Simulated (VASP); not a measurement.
# ZnS: molecular dynamics at constant enthalpy

ZnS, F-43m (no. 216), 8 atoms in the cell. PBE, molecular dynamics; PAW potentials Zn, S (PBE set).

Ensemble: NpH; Starting temperature (K): 1800; Target pressure (GPa): 2.

## Input

INCAR:
```
SYSTEM = ZnS
GGA = PE
PREC = Normal
ENCUT = 360
EDIFF = 1E-5
NELMIN = 4
NELM = 60
ALGO = Normal
LREAL = Auto
LASPH = .TRUE.
ISMEAR = 0
SIGMA = 0.05
ISYM = 0
LWAVE = .FALSE.
LCHARG = .FALSE.
IBRION = 0
NSW = 100
POTIM = 2.0
TEBEG = 1800
ISIF = 3
MDALGO = 3
LANGEVIN_GAMMA = 0 0
LANGEVIN_GAMMA_L = 0
PMASS = 20
PSTRESS = 20
RANDOM_SEED = 562843 0 0
KPAR = 4
NCORE = 2
```

KPOINTS:
```
k-points
0
Monkhorst-Pack
  2 2 2
```

POSCAR:
```
ZnS
1.0
    5.4040000000      0.0000000000      0.0000000000
    0.0000000000      5.4040000000      0.0000000000
    0.0000000000      0.0000000000      5.4040000000
Zn S
4 4
Direct
    0.2500000000      0.2500000000      0.2500000000
    0.2500000000      0.7500000000      0.7500000000
    0.7500000000      0.2500000000      0.7500000000
    0.7500000000      0.7500000000      0.2500000000
    0.0000000000      0.0000000000      0.0000000000
    0.0000000000      0.5000000000      0.5000000000
    0.5000000000      0.0000000000      0.5000000000
    0.5000000000      0.5000000000      0.0000000000
```

Commands:
```
cat potpaw_PBE.64/Zn/POTCAR potpaw_PBE.64/S/POTCAR > POTCAR
mpirun -np 8 vasp_std > vasp.out
```

## Result

- Mean volume (Å³/atom): 20.279
- Mean temperature (K): 764
- Spread of the conserved energy (meV/atom): 1.80
- Mean lengths of the cell vectors (Å): 5.367, 5.591, 5.416
- Mean pressure (GPa): 1.90
- Electronic steps per ionic step after the first: 5.8

REPORT:
```
MDALGO =   3
        LANGEVIN_GAMMA =     0.000    0.000
      LANGEVIN_GAMMA_L =     0.000
               SCALING =       0
                 CNEXP =     9.000   14.000
                 PMASS =    20.00000
   LATTICE_CONSTRAINTS =   T T T (X,Y,Z) = 9 degree(s) of freedom
           RANDOM_SEED =            562843                0                0

   original number of atomic DOF:         24
   number of independent constraints:      0
   number of active DOF:                  24

========================================
         MD step No.       1
========================================

  Atomic velocities initialized by STEP_tb

  Lattice velocities initialized by STEP_tb

   p_b>     20.000     17.096     12.598     29.694

   t_b>   1800.000   1806.471   1381.190   1690.485

  >Energies
                    E_tot             E_pot             E_kin               EPS                ES
   e_b>   -0.22837837E+02   -0.25241484E+02    0.24036475E+01    0.00000000E+00    0.00000000E+00

           RANDOM_SEED =            562843              132                0

[... steps left out ...]

========================================
         MD step No.     100
========================================

   p_b>     20.000     26.315      7.158     33.473

   t_b>   1800.000   1024.913   1035.953   1027.924

  >Energies
                    E_tot             E_pot             E_kin               EPS                ES
   e_b>   -0.22851131E+02   -0.24312704E+02    0.14615729E+01    0.00000000E+00    0.00000000E+00

           RANDOM_SEED =            562843             6666                0
```

OSZICAR:
```
N       E                     dE             d eps       ncg     rms          rms(c)
DAV:   1     0.488559213161E+03    0.48856E+03   -0.27079E+04   344   0.157E+03
DAV:   2     0.354612273020E+02   -0.45310E+03   -0.44090E+03   344   0.378E+02
DAV:   3    -0.265660193693E+02   -0.62027E+02   -0.61422E+02   388   0.135E+02
DAV:   4    -0.289356396311E+02   -0.23696E+01   -0.23629E+01   400   0.264E+01
DAV:   5    -0.289723668926E+02   -0.36727E-01   -0.36702E-01   400   0.355E+00    0.137E+01
DAV:   6    -0.271614722764E+02    0.18109E+01   -0.38070E+00   522   0.443E+01    0.109E+01
DAV:   7    -0.272516163582E+02   -0.90144E-01   -0.46001E+00   368   0.840E+00    0.478E+00
DAV:   8    -0.272082473081E+02    0.43369E-01   -0.35859E-01   420   0.641E+00    0.196E+00
DAV:   9    -0.272106094597E+02   -0.23622E-02   -0.56960E-02   432   0.338E+00    0.521E-01
DAV:  10    -0.272109606072E+02   -0.35115E-03   -0.50287E-03   353   0.730E-01    0.327E-01
DAV:  11    -0.272111696486E+02   -0.20904E-03   -0.34080E-04   480   0.284E-01    0.216E-01
DAV:  12    -0.272114791659E+02   -0.30952E-03   -0.60958E-04   344   0.216E-01    0.668E-02
[... left out ...]
     99 T=  1025. E= -.22851046E+02 F= -.24308284E+02 E0= -.24308284E+02  EK= 0.14572E+01 SP= 0.00E+00 SK= 0.00E+00
[... last step whole ...]
       N       E                     dE             d eps       ncg     rms          rms(c)
DAV:   1    -0.262852305827E+02   -0.86462E-02   -0.31335E-02   576   0.257E+00    0.504E-01
DAV:   2    -0.262814533593E+02    0.37772E-02   -0.28701E-03   442   0.832E-01    0.309E-01
DAV:   3    -0.262790762122E+02    0.23771E-02   -0.28216E-03   525   0.724E-01    0.870E-02
DAV:   4    -0.262791576686E+02   -0.81456E-04   -0.13016E-03   365   0.291E-01    0.448E-02
DAV:   5    -0.262791531314E+02    0.45372E-05   -0.42037E-05   304   0.586E-02
    100 T=  1028. E= -.22851131E+02 F= -.24312704E+02 E0= -.24312704E+02  EK= 0.14616E+01 SP= 0.00E+00 SK= 0.00E+00
```

Limits: 200 fs of 8 atoms are too short for converged averages; the cell is only 5.4 Å across, so each atom moves in step with near copies of itself.

VASP 6.6.1 took 173 s on 8 cores (Intel Xeon 6975P-C (Granite Rapids)), a shared host.
